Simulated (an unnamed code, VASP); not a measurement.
## SrAl2Ge10O24 (glassy 83GeO2-8Al2O3-8SrO (mol %)): VASP beside the unnamed code

One calculation is typed for both programs; each brings its own data sets. How far apart do they land? Of the first pair: The structure shown is the start of the unnamed-code relaxation below; VASP solves that cell, so the two are compared at the walk's first step.

Main program and level: unnamed code; plane waves, with VASP 6.6.1 beside it; PBE.

**1. The structure**

The cell holds 111 atoms: 30 Ge, 6 Al, 3 Sr and 72 O. Its edges and angles: a = 11.866 Å, b = 11.866 Å, c = 11.866 Å, α = 90.0°, β = 90.0°, γ = 90.0°. As first built, before any earlier steps moved the atoms or strained the cell (in the runner's words): 111 atoms (30 Ge, 6 Al, 3 Sr, 72 O) placed at random at 3.7 g/cm^3, melted at 4000 K for 10 ps at fixed volume with the Morse and Coulomb pair potential with partial charges (Pedone, Malavasi, Menziani, Cormack and Segre, J. Phys. Chem. B 110, 11780 (2006)). Quenched from 4000 K to 300 K at 10 K/ps and fixed volume, held 10 ps at zero pressure.

**2. The unnamed code: relaxation, PBE**

The unnamed code runs on its PAW soft_1 files.

The two programs are compared at the cell with which this relaxation starts, whose forces are those of its first step.

Contents of input.yaml:

```yaml
crystal:
  lattice:
    - [11.8657, 0.0, 0.0]
    - [0.0, 11.8657, 0.0]
    - [0.0, 0.0, 11.8657]
  atoms:
    - { symbol: Ge, position: [0.90803, 0.95387, 0.79632] }
    - { symbol: Ge, position: [0.45859, 0.49842, 0.1966] }
    - { symbol: Ge, position: [0.49212, 0.03427, 0.64225] }
    - { symbol: Ge, position: [0.18362, 0.67884, 0.86512] }
    - { symbol: Ge, position: [0.99534, 0.98788, 0.20902] }
    - { symbol: Ge, position: [0.66671, 0.37828, 0.8113] }
    - { symbol: Ge, position: [0.92193, 0.34288, 0.61257] }
    - { symbol: Ge, position: [0.47953, 0.99758, 0.35384] }
    - { symbol: Ge, position: [0.35063, 0.26569, 0.75236] }
    - { symbol: Ge, position: [0.29679, 0.44497, 0.96683] }
    - { symbol: Ge, position: [0.57054, 0.21167, 0.98836] }
    - { symbol: Ge, position: [0.18896, 0.0349, 0.41951] }
    - { symbol: Ge, position: [0.11555, 0.73415, 0.14417] }
    - { symbol: Ge, position: [0.18282, 0.32999, 0.19224] }
    - { symbol: Ge, position: [0.92128, 0.56843, 0.47227] }
    - { symbol: Ge, position: [0.69235, 0.39748, 0.16832] }
    - { symbol: Ge, position: [0.31399, 0.11346, 0.07623] }
    - { symbol: Ge, position: [0.93237, 0.68592, 0.73361] }
    - { symbol: Ge, position: [0.52833, 0.38587, 0.57734] }
    - { symbol: Ge, position: [0.76391, 0.97469, 0.36373] }
    - { symbol: Ge, position: [0.92078, 0.53666, 0.09778] }
    - { symbol: Ge, position: [0.43752, 0.62746, 0.47168] }
    - { symbol: Ge, position: [0.18697, 0.51072, 0.40113] }
    - { symbol: Ge, position: [0.45828, 0.76469, 0.72675] }
    - { symbol: Ge, position: [0.68522, 0.96618, 0.97438] }
    - { symbol: Ge, position: [0.16326, 0.27093, 0.55992] }
    - { symbol: Ge, position: [0.70669, 0.70655, 0.38372] }
    - { symbol: Ge, position: [0.6729, 0.64379, 0.8433] }
    - { symbol: Ge, position: [0.06331, 0.12465, 0.96218] }
    - { symbol: Ge, position: [0.76261, 0.10637, 0.61109] }
[... 75 atom lines left out ...]
    - { symbol: O, position: [0.44796, 0.3721, 0.25971] }
    - { symbol: O, position: [0.13961, 0.724, 0.99862] }
    - { symbol: O, position: [0.81106, 0.24833, 0.60688] }
    - { symbol: O, position: [0.60405, 0.51487, 0.18143] }
    - { symbol: O, position: [0.79434, 0.34411, 0.85123] }
    - { symbol: O, position: [0.46096, 0.90434, 0.70054] }
kpoints:
  mp_grid: { grid: [1, 1, 1] }
hamiltonian:
  xc: pbe
  pseudopotentials: { kind: paw, paw: { folder: soft_1 } }
scf:
  occupations: { method: gaussian, width: 0.025 }
output:
  forces: true
relax:
  f_tol: 0.05
  max_steps: 150
  cell: {}
```

Run with:

```console
> dft run input.yaml --threads 4 --pin off --max-ram 8192MiB --backend cpu --events-out ev --progress --plain --runs-dir out
```

Numbers of over 12 decimals in the logs are rounded to 6 here.

The log of the run:

```text
Engine: dft, aarch64-unknown-linux-gnu
Pseudopotentials: kind: paw
Pseudopotential: Ge, paw, valence charge 14, recommended cutoff 420 eV (normal), soft_1/Ge.paw
Pseudopotential: Al, paw, valence charge 3, recommended cutoff 420 eV (normal), soft_1/Al.paw
Pseudopotential: Sr, paw, valence charge 10, recommended cutoff 420 eV (normal), soft_1/Sr.paw
Pseudopotential: O, paw, valence charge 6, recommended cutoff 420 eV (normal), soft_1/O.paw
Functional definition: PBE
  parameter kappa = 0.804
  parameter beta = 0.066725
  exchange = pbe_x(kappa = kappa, mu = beta*pi^2/3)
  correlation = pbe_c(beta = beta)
Crystal: 111 atoms, lattice volume = 1670.629 Å³
Basis set: ecut = 420 eV, 32675 PW (Γ), exchange–correlation on 160×160×160 points (8 copies of the dense FFT grid, shifted against one another)
Bands: 561, of which v1, the nominal top of the filled ones, is band 450 counted from 1 (449 counted from 0)
Symmetry: 1 space group operations
Space group: P1 (ITA 1), of the structure as read, at distance tolerance 1.2e-4 Å
k-points: 1
Non-local potential: Ge, projectors of the file, l = 0: 2, l = 1: 2, l = 2: 3, l = 3: 1
Non-local potential: Al, projectors of the file, l = 0: 2, l = 1: 2, l = 2: 1
Non-local potential: Sr, projectors of the file, l = 0: 3, l = 1: 2, l = 2: 2
Non-local potential: O, projectors of the file, l = 0: 2, l = 1: 2, l = 2: 1
PAW form: soft (Blöchl's): semilocal exchange-correlation on the pseudo side does not see the compensation charge
PAW one-centre angular grid: Ge, 590 points (default); XC on 64 Gauss nodes
PAW one-centre angular grid: Al, 110 points (default); XC on 64 Gauss nodes
PAW one-centre angular grid: Sr, 110 points (default); XC on 64 Gauss nodes
PAW one-centre angular grid: O, 110 points (default); XC on 64 Gauss nodes
Initial density: superposition of atomic densities (chi_scale 0.1, normalization cell, long waves kept (reshape's long-wave potential 0.84 eV rms))
Initial wavefunctions: pseudopotential atomic-orbital guess
Functional: x = pbe(κ = 0.804, μ = 0.219515), c = pbe(β = 0.066725)
SCF iter   1: F=—  HF=-183611.410348 eV  |F-HF|=—  |Δ(HF+E_count)|=         —  Δρ=1.01e-1  dr2=1.39e2  ethr=3.10e-3  ⟨swp⟩=8.0  Hψ=2666  notcnv=0  defer=77
preconditioner: auto → Resta (q_TF=auto, 2.461 Å⁻¹)  ε∞=2.7  [insulator: Δε(μ)=1.771 eV  Ē_g=20.830 eV  σ=0.025 eV  W_gap=1.00  n_scr=436 (ndim 8)  ℏωp=27.2 eV  f_vac=0.125  D(μ)=0.00/eV (n_scr^D=0)  ε∞_Penn≈2.7]
SCF iter   2: F=—  HF=-183574.857348 eV  |F-HF|=—  |Δ(HF+E_count)|=    3.66e1  Δρ=4.32e-2  dr2=1.92e1  ethr=3.10e-3  ⟨swp⟩=3.0  Hψ=1032  notcnv=0  defer=103
SCF iter   3: F=—  HF=-183570.563732 eV  |F-HF|=—  |Δ(HF+E_count)|=    4.29e0  Δρ=1.65e-2  dr2=4.44e0  ethr=2.13e-3  ⟨swp⟩=4.0  Hψ=1571  notcnv=0  defer=103
SCF iter   4: F=—  HF=-183569.886662 eV  |F-HF|=—  |Δ(HF+E_count)|=   6.77e-1  Δρ=5.67e-3  dr2=4.81e-1  ethr=4.93e-4  ⟨swp⟩=4.0  Hψ=1574  notcnv=0  defer=102
SCF iter   5: F=—  HF=-183569.888344 eV  |F-HF|=—  |Δ(HF+E_count)|=   1.68e-3  Δρ=2.58e-3  dr2=1.00e-1  ethr=5.34e-5  ⟨swp⟩=2.0  Hψ=956  notcnv=0  defer=102
SCF iter   6: F=—  HF=-183569.940170 eV  |F-HF|=—  |Δ(HF+E_count)|=   5.18e-2  Δρ=1.36e-3  dr2=2.79e-2  ethr=1.11e-5  ⟨swp⟩=3.0  Hψ=918  notcnv=0  defer=102
SCF iter   7: F=—  HF=-183569.941777 eV  |F-HF|=—  |Δ(HF+E_count)|=   1.61e-3  Δρ=2.95e-4  dr2=1.92e-3  ethr=3.10e-6  ⟨swp⟩=2.0  Hψ=1102  notcnv=0  defer=102
SCF iter   8: F=—  HF=-183569.944513 eV  |F-HF|=—  |Δ(HF+E_count)|=   2.74e-3  Δρ=2.31e-4  dr2=7.97e-4  ethr=2.14e-7  ⟨swp⟩=2.0  Hψ=751  notcnv=0  defer=102
SCF iter   9: F=—  HF=-183569.944707 eV  |F-HF|=—  |Δ(HF+E_count)|=   1.95e-4  Δρ=4.76e-5  dr2=4.40e-5  ethr=8.86e-8  ⟨swp⟩=2.0  Hψ=871  notcnv=0  defer=102
SCF iter  10: F=—  HF=-183569.944902 eV  |F-HF|=—  |Δ(HF+E_count)|=   1.95e-4  Δρ=2.29e-5  dr2=8.33e-6  ethr=4.89e-9  ⟨swp⟩=2.0  Hψ=909  notcnv=0  defer=102
SCF iter  11: F=—  HF=-183569.944912 eV  |F-HF|=—  |Δ(HF+E_count)|=   1.05e-5  Δρ=2.20e-5  dr2=6.63e-6  ethr=9.26e-10  ⟨swp⟩=3.0  Hψ=918  notcnv=0  defer=102
SCF iter  12: F=—  HF=-183569.944912 eV  |F-HF|=—  |Δ(HF+E_count)|=   4.85e-7  Δρ=3.22e-6  dr2=1.80e-7  ethr=7.37e-10  ⟨swp⟩=3.0  Hψ=733  notcnv=0  defer=102
SCF iter  13: F=-183569.944912 eV  HF=-183569.944912 eV  |F-HF|=2.98e-8  |Δ(HF+E_count)|=   2.57e-7  Δρ=2.56e-6  dr2=9.18e-8  ethr=1.11e-11  ⟨swp⟩=5.0  Hψ=1721  notcnv=0
SCF 1 converged in 13 iterations: F = -183569.944912 eV  dr2 = 9.18e-8
  greatest PAW one-centre occupation: 0.999 electrons in one spin orbital (limit 2), on the Ge atom at site 21 (counted from 0), in its partial waves of l = 2
relax step   1: F+E_penalty+E_count = -183569.94491216 eV  Δ(F+E_penalty+E_count) = +0.000e0 eV  max|allowed force component| = 3.370e0 eV/Å  Δτ_max = 0.0000 Å  P = +7.817 GPa  Ω = 1670.629 Å³  (13 SCF iters, dr2 threshold 1.00e-7 eV, accepted)
Crystal: 111 atoms, lattice volume = 1685.811 Å³
[...]
- { symbol: Ge, position: [0.983582, 0.984208, 0.215756] }
    - { symbol: Ge, position: [0.655880, 0.394540, 0.806816] }
    - { symbol: Ge, position: [0.917465, 0.328823, 0.617447] }
    - { symbol: Ge, position: [0.476288, 0.998922, 0.371551] }
    - { symbol: Ge, position: [0.351509, 0.267285, 0.749568] }
    - { symbol: Ge, position: [0.294196, 0.450558, 0.974718] }
    - { symbol: Ge, position: [0.579303, 0.218734, 0.976292] }
    - { symbol: Ge, position: [0.193572, 0.023759, 0.424145] }
    - { symbol: Ge, position: [0.092434, 0.744581, 0.134250] }
    - { symbol: Ge, position: [0.204352, 0.341388, 0.199163] }
    - { symbol: Ge, position: [0.915193, 0.558522, 0.471661] }
    - { symbol: Ge, position: [0.701047, 0.393047, 0.173925] }
    - { symbol: Ge, position: [0.308300, 0.119915, 0.070144] }
    - { symbol: Ge, position: [0.923324, 0.684206, 0.735294] }
    - { symbol: Ge, position: [0.536485, 0.376319, 0.564773] }
    - { symbol: Ge, position: [0.764861, 0.967358, 0.381823] }
    - { symbol: Ge, position: [0.924596, 0.542617, 0.090441] }
    - { symbol: Ge, position: [0.443014, 0.615885, 0.462641] }
    - { symbol: Ge, position: [0.185487, 0.481992, 0.398411] }
    - { symbol: Ge, position: [0.468968, 0.763282, 0.716390] }
    - { symbol: Ge, position: [0.676503, 0.970502, 0.976342] }
    - { symbol: Ge, position: [0.163811, 0.260658, 0.554497] }
    - { symbol: Ge, position: [0.714207, 0.712283, 0.378834] }
    - { symbol: Ge, position: [0.660634, 0.651965, 0.842262] }
    - { symbol: Ge, position: [0.049411, 0.125026, 0.974649] }
    - { symbol: Ge, position: [0.773457, 0.106460, 0.620866] }
    - { symbol: Al, position: [0.488574, 0.794774, 0.975077] }
    - { symbol: Al, position: [0.325068, 0.883121, 0.203237] }
    - { symbol: Al, position: [0.733723, 0.754729, 0.094357] }
    - { symbol: Al, position: [0.559658, 0.246861, 0.327552] }
    - { symbol: Al, position: [0.504255, 0.739975, 0.236835] }
    - { symbol: Al, position: [0.937576, 0.370491, 0.877054] }
    - { symbol: Sr, position: [0.174948, 0.734787, 0.564021] }
    - { symbol: Sr, position: [0.908752, 0.243236, 0.330022] }
    - { symbol: Sr, position: [0.220393, 0.984359, 0.760065] }
    - { symbol: O, position: [0.520747, 0.108574, 0.284197] }
    - { symbol: O, position: [0.311797, 0.976769, 0.090067] }
    - { symbol: O, position: [0.562985, 0.273995, 0.834415] }
    - { symbol: O, position: [0.282657, 0.598240, 0.449448] }
    - { symbol: O, position: [0.445108, 0.858202, 0.307023] }
    - { symbol: O, position: [0.408393, 0.358376, 0.647914] }
    - { symbol: O, position: [0.737651, 0.901667, 0.091276] }
    - { symbol: O, position: [0.203904, 0.124317, 0.952751] }
    - { symbol: O, position: [0.247679, 0.200320, 0.187069] }
    - { symbol: O, position: [0.062822, 0.577797, 0.429604] }
    - { symbol: O, position: [0.629786, 0.723586, 0.978703] }
    - { symbol: O, position: [0.764223, 0.918413, 0.858721] }
    - { symbol: O, position: [0.429189, 0.041670, 0.513438] }
    - { symbol: O, position: [0.205771, 0.790014, 0.222530] }
    - { symbol: O, position: [0.897221, 0.656339, 0.586672] }
    - { symbol: O, position: [0.581938, 0.705911, 0.454295] }
    - { symbol: O, position: [0.813628, 0.828292, 0.406063] }
    - { symbol: O, position: [0.988266, 0.389693, 0.732766] }
    - { symbol: O, position: [0.566678, 0.258692, 0.479839] }
    - { symbol: O, position: [0.596697, 0.519799, 0.868190] }
    - { symbol: O, position: [0.810109, 0.082326, 0.474733] }
    - { symbol: O, position: [0.853065, 0.429217, 0.168085] }
    - { symbol: O, position: [0.334251, 0.334890, 0.884039] }
    - { symbol: O, position: [0.058878, 0.021021, 0.343740] }
[...]
- { symbol: O, position: [0.704581, 0.286942, 0.278310] }
    - { symbol: O, position: [0.640825, 0.054275, 0.676019] }
    - { symbol: O, position: [0.468762, 0.334692, 0.252318] }
    - { symbol: O, position: [0.118417, 0.751887, 0.983594] }
    - { symbol: O, position: [0.785161, 0.252942, 0.637088] }
    - { symbol: O, position: [0.614425, 0.510480, 0.201666] }
    - { symbol: O, position: [0.788565, 0.364279, 0.858990] }
    - { symbol: O, position: [0.437126, 0.909051, 0.705164] }
```

The job ended after 12 min (4 threads of Arm Neoverse V2, shared host; peak memory 2.6 GiB).

The column dr2 measures how far the density is from self-consistency, as an energy; F and HF (Harris–Foulkes) agree once it is small.

**3. VASP: single point, PBE, start cell, pair 1**

The same cell, functional, mesh and smearing now go to VASP, with its own data sets.

Lines of VASP's logs that name or quote its potential files are left out.

Contents of INCAR:

```
SYSTEM = SrAl2Ge10O24
PREC = Accurate
ENCUT = 520
EDIFF = 1E-06
NELM = 120
ISMEAR = 0
SIGMA = 0.025
LREAL = Auto
ALGO = Normal
GGA = PE
NBANDS = 528
LORBIT = 11
LWAVE = .FALSE.
LCHARG = .FALSE.
ISIF = 2
LASPH = .TRUE.
GGA_COMPAT = .FALSE.
EFERMI = MIDGAP
NCORE = 4
```

Contents of POSCAR:

```
SrAl2Ge10O24
1.0
   11.8657000000      0.0000000000      0.0000000000
    0.0000000000     11.8657000000      0.0000000000
    0.0000000000      0.0000000000     11.8657000000
Ge Al Sr O
30 6 3 72
Direct
    0.9080290248      0.9538670285      0.7963204868
    0.4585907279      0.4984198151      0.1966002849
    0.4921159308      0.0342668363      0.6422461380
    0.1836216995      0.6788390065      0.8651238444
    0.9953395080      0.9878810353      0.2090226451
    0.6667116141      0.3782836242      0.8112964258
    0.9219262243      0.3428790548      0.6125723725
    0.4795334451      0.9975812636      0.3538434311
    0.3506324953      0.2656901826      0.7523618497
    0.2967882215      0.4449716409      0.9668287585
    0.5705436679      0.2116689281      0.9883614115
    0.1889564038      0.0348989103      0.4195117018
    0.1155515477      0.7341496920      0.1441718567
    0.1828210725      0.3299931736      0.1922431883
    0.9212772951      0.5684283270      0.4722688084
    0.6923485340      0.3974818173      0.1683170820
    0.3139890609      0.1134614898      0.0762281197
    0.9323680862      0.6859182349      0.7336103222
    0.5283295549      0.3858685118      0.5773363561
    0.7639077341      0.9746917586      0.3637290678
    0.9207800635      0.5366560759      0.0977776280
    0.4375215959      0.6274640350      0.4716788727
    0.1869674777      0.5107241882      0.4011309910
    0.4582789047      0.7646915058      0.7267502128
    0.6852187397      0.9661798293      0.9743799354
    0.1632604903      0.2709321827      0.5599163977
    0.7066923991      0.7065491290      0.3837194603
    0.6728975113      0.6437883985      0.8432962236
    0.0633085279      0.1246534128      0.9621766942
    0.7626098755      0.1063738338      0.6110891056
[... 75 atom lines left out ...]
    0.4479634577      0.3720977271      0.2597065491
    0.1396124965      0.7240027980      0.9986178649
    0.8110604516      0.2483292178      0.6068837068
    0.6040520155      0.5148705934      0.1814305098
    0.7943399884      0.3441094921      0.8512266449
    0.4609588983      0.9043377129      0.7005402125
```

Contents of KPOINTS:

```
Automatic mesh
0
Gamma
1 1 1
0 0 0
```

PAW data sets: Ge_d, Al, Sr_sv and O (PBE family, release 64).

Run with:

```console
> mpirun -np 16 vasp_gam
```

The log of the run:

```text
[banner, memory and clock lines left out]
running   16 mpi-ranks, on    1 nodes
[...]
LDA part: xc-table for (Slater+PW92), standard interpolation
 POSCAR, INCAR and KPOINTS ok, starting setup
[...]
entering main loop
       N       E                     dE             d eps       ncg     rms          rms(c)
DAV:   1     0.310898026569E+05    0.31090E+05   -0.28177E+05  1256   0.428E+03
DAV:   2     0.669157196534E+04   -0.24398E+05   -0.23305E+05  1056   0.117E+03
DAV:   3     0.198286909692E+03   -0.64933E+04   -0.60504E+04  1144   0.401E+02
DAV:   4    -0.778897165830E+03   -0.97718E+03   -0.95905E+03  1224   0.175E+02
[...]
DAV:  19    -0.707287800082E+03    0.70549E-06   -0.27606E-05  1448   0.262E-02    0.615E-03
DAV:  20    -0.707287801154E+03   -0.10720E-05   -0.13700E-05  1272   0.163E-02    0.318E-03
DAV:  21    -0.707287801967E+03   -0.81328E-06   -0.62513E-06   944   0.938E-03
   1 F= -.70728780E+03 E0= -.70728780E+03  d E =0.000000E+00
```

Parts of OUTCAR (step 3):

```text
  FREE ENERGIE OF THE ION-ELECTRON SYSTEM (eV)
  ---------------------------------------------------
  free  energy   TOTEN  =      -707.2878019675 eV

  energy  without entropy=     -707.2878019675  energy(sigma->0) =     -707.28780197
```

The run ends at a pressure of 7.28 GPa, with forces up to 4.9 eV/Å.

(Part 1 of 2 ends here.)

[Lines on the potential files, build, host, timing and source positions are cut from VASP's logs without a mark.]

[Logs are printed without paths, hosts, clocks, repeated set-up lines and the standing remarks that a program may print on its own settings, such as how far it seeks lower states.]

[Hosts, paths, dates, database ids (printed as entryN), source tags and the programs' standing remarks are cut or masked in the printed files.]

[VASP runs that did not converge can be left out without a line of their own.]
